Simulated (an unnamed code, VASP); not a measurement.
# BaF2 (Frankdicksonite): VASP beside the unnamed code

Aim: how closely do two programs agree when they are given the same cell, functional and k mesh? The structure shown is the end of the unnamed-code relaxation below.

Program: the unnamed code. Level of theory: plane waves, with VASP 6.6.1 beside it; HSE06. Results are calculated unless marked as measured.

## 1. The structure

It takes space group Fm-3m (No. 225, cubic). The conventional cell has a = 6.207 Å, b = 6.207 Å, c = 6.207 Å, α = 90.00°, β = 90.00°, γ = 90.00°. Nearest to Ba lie 8 F at 2.69 Å. F has 4 Ba at 2.69 Å nearest. Farther neighbours and most contacts between anions are not listed.

## 2. The unnamed code: relaxation, HSE06

The unnamed code runs on its default PAW (the set named soft_2) files.

This run makes the geometry at which the two programs are then compared.

The input, input.yaml:

```yaml
crystal:
  lattice:
    - [0.0, 3.10005, 3.10005]
    - [3.10005, 0.0, 3.10005]
    - [3.10005, 3.10005, 0.0]
  atoms:
    - { symbol: Ba, position: [0.0, 0.0, 0.0] }
    - { symbol: F, position: [0.25, 0.25, 0.25] }
    - { symbol: F, position: [0.75, 0.75, 0.75] }
kpoints:
  mp_grid: { grid: [6, 6, 6] }
hamiltonian:
  xc: hse06
scf:
  occupations: { method: gaussian, width: 0.02 }
output:
  forces: true
  stress: true
  eigenvalues: true
  write_density: true
  write_potential: true
  elf: true
  volumetric_format: npy
relax:
  adjacent_minimum: "off"
  f_tol: 0.005
  max_steps: 15
  cell: { stress_tol: 0.03 }
```

On the command line:

```sh
$ dft run input.yaml --threads 4 --pin off --max-ram 8192MiB --backend cpu --events-out ev --progress --plain --runs-dir out
```

Numbers of over 12 decimals in the logs are rounded to 6 here.

Log:

```text
Engine: dft, aarch64-unknown-linux-gnu
Pseudopotentials: kind: paw
Pseudopotential: Ba, paw, valence charge 10, recommended cutoff 420 eV (normal), Ba.paw
Pseudopotential: F, paw, valence charge 7, recommended cutoff 420 eV (normal), F.paw
Functional definition: HSE06
  parameter a = 0.25
  parameter omega = 0.11/bohr
  exchange = pbe_x - a*pbe_x_sr(omega) + a*exact_x_sr(omega)
  correlation = pbe_c
Crystal: 3 atoms, lattice volume = 59.585 Å³
Basis set: ecut = 420 eV, 1211 PW (Γ), exchange–correlation on 60×60×60 points (8 copies of the dense FFT grid, shifted against one another)
Bands: 16, of which v1, the nominal top of the filled ones, is band 12 counted from 1 (11 counted from 0)
Symmetry: 48 space group operations
Space group: Fm-3m (ITA 225), of the structure as read, at distance tolerance 3.9e-5 Å
k-points: 16 of 216
Non-local potential: Ba, projectors of the file, l = 0: 3, l = 1: 2, l = 2: 2, l = 3: 2
Non-local potential: F, projectors of the file, l = 0: 2, l = 1: 2, l = 2: 1
PAW form: soft (Blöchl's): semilocal exchange-correlation on the pseudo side does not see the compensation charge
PAW frozen core: Ba, regenerated for the run's functional, and the local potential with it (the file was generated under x = pbe(κ = 0.804, μ = 0.219515), c = pbe(β = 0.066725))
PAW frozen core: F, regenerated for the run's functional, and the local potential with it (the file was generated under x = pbe(κ = 0.804, μ = 0.219515), c = pbe(β = 0.066725))
PAW one-centre angular grid: Ba, 194 points (default); XC on 64 Gauss nodes
PAW one-centre angular grid: F, 110 points (default); XC on 64 Gauss nodes
Initial density: superposition of atomic densities (neutral atoms: chi_scale 0, normalization atom), corrected by the library's trained network
Initial wavefunctions: pseudopotential atomic-orbital guess
Functional: x = pbe(κ = 0.804, μ = 0.219515), c = pbe(β = 0.066725), warm-up for x = pbe(κ = 0.804, μ = 0.219515) + 0.25 (exact − pbe) at short range (hse, ω = 0.207870 Å⁻¹), c = pbe(β = 0.066725); HSE06 as pw.x's `hse` composes it (authors' and Libxc's form: `xc: wpbeh`)
SCF iter   1: F=—  HF=-7572.403268 eV  |F-HF|=—  |Δ(HF+E_count)|=         —  Δρ=5.23e-4  dr2=6.40e-5  ethr=1.77e-3  ⟨swp⟩=2.0  Hψ=2033  notcnv=0
preconditioner: auto → none  [insulator: Δε(μ)=6.841 eV  Ē_g=16.736 eV  σ=0.020 eV  W_gap=1.00  n_scr=14 (ndim 8)  ℏωp=23.6 eV  f_vac=0.138  D(μ)=0.00/eV (n_scr^D=0)]
SCF iter   2: F=-7572.403945 eV  HF=-7572.403818 eV  |F-HF|=1.27e-4  |Δ(HF+E_count)|=   5.50e-4  Δρ=2.68e-4  dr2=1.90e-5  ethr=2.67e-7  ⟨swp⟩=5.5  Hψ=1107  notcnv=0  defer=12
SCF 1 stopped early in 2 iterations: F = -7572.403945 eV  dr2 = 1.90e-5
  greatest PAW one-centre occupation: 0.955 electrons in one spin orbital (limit 2), on the Ba atom at site 0 (counted from 0), in its partial waves of l = 0
Initial density: handed on by an earlier stage of this run
Initial wavefunctions: those handed on with the density
Functional: x = pbe(κ = 0.804, μ = 0.219515) + 0.25 (exact − pbe) at short range (hse, ω = 0.207870 Å⁻¹), c = pbe(β = 0.066725); HSE06 as pw.x's `hse` composes it (authors' and Libxc's form: `xc: wpbeh`)
Exchange kernel: α = 0.2500, screened, ω = 0.2079 Å⁻¹, Wigner–Seitz truncation, v(0) = 1046.8628 eV·Å³, q-mesh 6×6×6, nearest image of the exchange supercell L = 26.30 Å, pair-density grid 18×18×18, without the augmentation charges, whose exchange is taken in its separable form by FFT convolution over the k-point mesh (sized by the pseudopotential files, 24×24×24 at the most), smooth part of the exact exchange by density-matrix convolution
Frozen-core exchange: fock
SCF iter   1: F=—  HF=-7576.968262 eV  |F-HF|=—  |Δ(HF+E_count)|=         —  Δρ=8.50e-3  dr2=5.66e-2  ethr=7.91e-7  ⟨swp⟩=10.3  Hψ=1587  notcnv=0
preconditioner: auto → none  [insulator: Δε(μ)=8.962 eV  Ē_g=19.273 eV  σ=0.020 eV  W_gap=1.00  n_scr=14 (ndim 8)  ℏωp=23.6 eV  f_vac=0.138  D(μ)=0.00/eV (n_scr^D=0)]
SCF iter   2: F=—  HF=-7576.952659 eV  |F-HF|=—  |Δ(HF+E_count)|=   1.56e-2  Δρ=6.54e-3  dr2=8.79e-3  ethr=7.91e-7  ⟨swp⟩=7.1  Hψ=1233  notcnv=0
SCF iter   3: F=—  HF=-7576.956982 eV  |F-HF|=—  |Δ(HF+E_count)|=   4.32e-3  Δρ=2.22e-3  dr2=1.77e-3  ethr=7.91e-7  ⟨swp⟩=5.8  Hψ=1046  notcnv=0
SCF iter   4: F=—  HF=-7576.956362 eV  |F-HF|=—  |Δ(HF+E_count)|=   6.20e-4  Δρ=9.57e-4  dr2=3.56e-4  ethr=7.91e-7  ⟨swp⟩=3.4  Hψ=624  notcnv=0
iter 5 solved again at ethr=2.90e-9 eV; its pass at ethr=7.91e-7 eV (dr2=6.96e-7 eV) is discarded
SCF iter   5: F=—  HF=-7576.956257 eV  |F-HF|=—  |Δ(HF+E_count)|=   1.05e-4  Δρ=6.44e-5  dr2=4.90e-5  ethr=2.90e-9  ⟨swp⟩=5.2  Hψ=1433  notcnv=0
[...]
SCF iter   5: F=—  HF=-7576.956686 eV  |F-HF|=—  |Δ(HF+E_count)|=   2.26e-9  Δρ=3.54e-7  dr2=7.80e-11  ethr=5.07e-12  ⟨swp⟩=4.0  Hψ=725  notcnv=0
SCF iter   6: F=—  HF=-7576.956686 eV  |F-HF|=—  |Δ(HF+E_count)|=  5.57e-10  Δρ=6.27e-7  dr2=1.30e-10  ethr=1.00e-12  ⟨swp⟩=3.8  Hψ=611  notcnv=0
[...]
SCF 9 converged in 7 iterations: F = -7576.956686 eV  dr2 = 4.61e-13
  Residual-converged pass: ⟨swp⟩=4.8  Hψ=911  notcnv=0  max |occ|·‖R‖ = 1.0e-8 eV (tolerance 1.0e-8 eV)  dr2=6.51e-13  dr2_onsite=4.08e-14  max |Δocc| = 0.0e0
[...]
Frozen-core exchange: fock
iter 1 solved again at ethr=3.16e-10 eV; its pass at ethr=1.00e-1 eV (dr2=7.57e-8 eV) is discarded
SCF iter   1: F=—  HF=-7576.956821 eV  |F-HF|=—  |Δ(HF+E_count)|=         —  Δρ=1.13e-5  dr2=1.17e-8  ethr=3.16e-10  ⟨swp⟩=19.9  Hψ=2152  notcnv=19
preconditioner: auto → none  [insulator: Δε(μ)=9.259 eV  Ē_g=19.688 eV  σ=0.020 eV  W_gap=1.00  n_scr=14 (ndim 8)  ℏωp=23.5 eV  f_vac=0.144  D(μ)=0.00/eV (n_scr^D=0)]
SCF iter   2: F=—  HF=-7576.956821 eV  |F-HF|=—  |Δ(HF+E_count)|=   2.74e-9  Δρ=4.70e-6  dr2=4.12e-9  ethr=4.44e-11  ⟨swp⟩=3.4  Hψ=597  notcnv=0  defer=6
SCF iter   3: F=—  HF=-7576.956821 eV  |F-HF|=—  |Δ(HF+E_count)|=   1.25e-9  Δρ=2.26e-6  dr2=4.78e-10  ethr=1.27e-11  ⟨swp⟩=3.4  Hψ=550  notcnv=0  defer=4
SCF iter   4: F=—  HF=-7576.956821 eV  |F-HF|=—  |Δ(HF+E_count)|=   1.55e-8  Δρ=1.13e-6  dr2=3.93e-10  ethr=1.67e-12  ⟨swp⟩=4.9  Hψ=818  notcnv=0  defer=52
iter 5 solved again at ethr=1.00e-12 eV; its pass at ethr=1.64e-12 eV (dr2=6.51e-13 eV) is discarded
SCF iter   5: F=-7576.956821 eV  HF=-7576.956821 eV  |F-HF|=5.64e-11  |Δ(HF+E_count)|=  1.38e-10  Δρ=4.39e-8  dr2=7.60e-13  ethr=1.00e-12  ⟨swp⟩=4.4  Hψ=1296  notcnv=0
SCF 11 converged in 5 iterations: F = -7576.956821 eV  dr2 = 7.60e-13
hybrid outer 1: dexx = +4.575e-8 eV, tail = 9.69e-10 eV
Exchange kernel: α = 0.2500, screened, ω = 0.2079 Å⁻¹, Wigner–Seitz truncation, v(0) = 1046.8641 eV·Å³, q-mesh 6×6×6, nearest image of the exchange supercell L = 26.33 Å, pair-density grid 18×18×18, without the augmentation charges, whose exchange is taken in its separable form by FFT convolution over the k-point mesh (sized by the pseudopotential files, 24×24×24 at the most), smooth part of the exact exchange by density-matrix convolution
Frozen-core exchange: fock
SCF iter   1: F=—  HF=-7576.956821 eV  |F-HF|=—  |Δ(HF+E_count)|=         —  Δρ=8.96e-7  dr2=2.78e-10  ethr=2.02e-11  ⟨swp⟩=17.5  Hψ=1201  notcnv=2
preconditioner: auto → none  [insulator: Δε(μ)=8.763 eV  Ē_g=19.131 eV  σ=0.020 eV  W_gap=1.00  n_scr=14 (ndim 8)  ℏωp=23.5 eV  f_vac=0.144  D(μ)=0.00/eV (n_scr^D=0)]
iter 2 solved again at ethr=1.00e-12 eV; its pass at ethr=1.15e-12 eV (dr2=9.06e-14 eV) is discarded
SCF iter   2: F=-7576.956821 eV  HF=-7576.956821 eV  |F-HF|=9.09e-13  |Δ(HF+E_count)|=  9.00e-11  Δρ=1.65e-8  dr2=3.75e-13  ethr=1.00e-12  ⟨swp⟩=2.0  Hψ=1015  notcnv=0
SCF 12 converged in 2 iterations: F = -7576.956821 eV  dr2 = 3.75e-13
  Residual-converged pass: ⟨swp⟩=4.8  Hψ=821  notcnv=0  max |occ|·‖R‖ = 9.9e-9 eV (tolerance 1.0e-8 eV)  dr2=7.19e-13  dr2_onsite=9.63e-15  max |Δocc| = 0.0e0
hybrid outer 2: dexx = +5.173e-12 eV, tail = 8.37e-13 eV, Δε = 4.33e-6 eV (about 2.39e-7 eV left of the loop's levels)
relax step   4: F+E_penalty+E_count = -7576.95682132 eV  Δ(F+E_penalty+E_count) = -1.351e-4 eV  max|allowed force component| = 3.778e-17 eV/Å  Δτ_max = 0.0000 Å  P = +0.011 GPa  Ω = 59.785 Å³  stress off target by 1.05e-2 GPa  SCF on the basis re-selected at this cell (its energy is not comparable with the rows above)  (7 SCF iters)
basis re-selected at this cell: Δ(F+E_penalty+E_count) = -1.351e-4 eV, ΔP = +0.012 GPa vs the last step (what re-selecting the basis moved, of the pressure what is left beyond the Pulay correction that the steps carried, after the strain that the cell walked since its last selection, with what the two solves' SCF thresholds leave and, on support functions, any second-order correction that the steps lacked; it is no m [...]
hybrid SCF converged: 2 outer / 7 inner (+0 warm-up), last move |dexx| = 5.17e-12 eV, tail = 8.37e-13 eV
Stability not checked: this state was not tested for a lower state beside it, because the functional holds exact exchange (a hybrid, or Hartree-Fock), whose exchange loop this test does not read (fock_operator; see scf.lower_state_search)
Free energy (F): -7576.956821 eV
Frozen-core exchange: fock
Harris-Foulkes:  -7576.956821 eV  (|F-HF|=9.09e-13)
Internal energy: -7576.956821 eV  (E = F + TS)
E sigma→0 (E₀):  -7576.956821 eV
Fermi energy:    5.913437 eV
--- Per-component energies (eV) ---
  E_band       = -147.104287
  E_kinetic    = 587.680194
  E_local      = -1556.462506  (includes V_loc(G=0)·N_el)
  E_nonlocal   = 200.404739
  E_hartree    = 590.990744
  E_xc         = -264.829911
  E_vxc        = -273.789090  (∫ρ·V_xc dr)
  E_exx        = -72.518031  (= α·E_x^exact, valence–valence)
  E_paw        = -5624.684146  (= ΣΔE_a)
  E_vpaw       = -141.887147  (= ΣTr[D̂ρ^β])
  E_aug_tail   = 0.004117  (compensation charges beyond the density's cutoff)
  E_ewald      = -1437.333399
  E_core_change = -0.208623  (= ΣΔE_core)
  E_smearing   = -0.000000  (= −TS)
  E_closure    = 0.000001  (closes the sum)
  Σ components = -7576.956821   (vs F -7576.956821, Δ=9.09e-13)
--- Forces (eV/Å), atoms counted from 1 ---
  atom   1  Ba    -0.00000000     0.00000000    -0.00000000
  atom   2  F     -0.00000000     0.00000000     0.00000000
  atom   3  F      0.00000000    -0.00000000    -0.00000000
  max |Σ_I F_I| component: 1.85e-17 eV/Å
--- Stress (GPa, compression-positive) ---
        0.010545      -0.000000      -0.000000
       -0.000000       0.010545      -0.000000
       -0.000000      -0.000000       0.010545
  P = ⅓ Tr σ = 0.0105 GPa (0.105 kbar)
--- Band table (eV; the first three rows and the last of 16) ---
  k-point 0: bands = [... 8 lower, 0.0157, 1.4509, 1.4509, 1.4509, 10.2949, 12.9133, 12.9133, 15.2432]
  k-point 1: bands = [... 8 lower, 0.3081, 1.2774, 1.4223, 1.4223, 10.8886, 12.8832, 12.8832, 14.8901]
  k-point 2: bands = [... 8 lower, 0.8761, 1.0031, 1.3861, 1.3861, 12.0004, 12.8708, 12.8708, 14.0638]
  k-point 15: bands = [... 8 lower, 1.1841, 1.2031, 1.2263, 1.3236, 10.9748, 13.1341, 13.7421, 14.2997]
--- Relaxed structure (3 steps of the walk, 2 accepted, 1 SCFs on fresh bases) ---
  F+E_penalty+E_count = -7576.95682132 eV   max|allowed force component| = 3.778e-17 eV/Å   (the final SCF, on the basis selected at the relaxed cell)
  cell:  # Å, volume = 59.7850 Å³
    - [0, 3.103517, 3.103517]
    - [3.103517, 0, 3.103517]
    - [3.103517, 3.103517, 0]
  atoms:
    - { symbol: Ba, position: [0, 0, 0] }
    - { symbol: F, position: [0.250000, 0.250000, 0.250000] }
    - { symbol: F, position: [0.75, 0.75, 0.75] }
```

It took 40 s on 4 threads of Arm Neoverse V2, shared host; peak memory 1.8 GiB.

(Continued in part 2 of 2.)

[Lines on the potential files, build, host, timing and source positions are cut from VASP's logs without a mark.]

[Logs are printed without paths, hosts, clocks, repeated set-up lines and the standing remarks that a program may print on its own settings, such as how far it seeks lower states.]

[Hosts, paths, dates, database ids (printed as entryN), source tags and the programs' standing remarks are cut or masked in the printed files.]

[VASP runs that did not converge can be left out without a line of their own.]
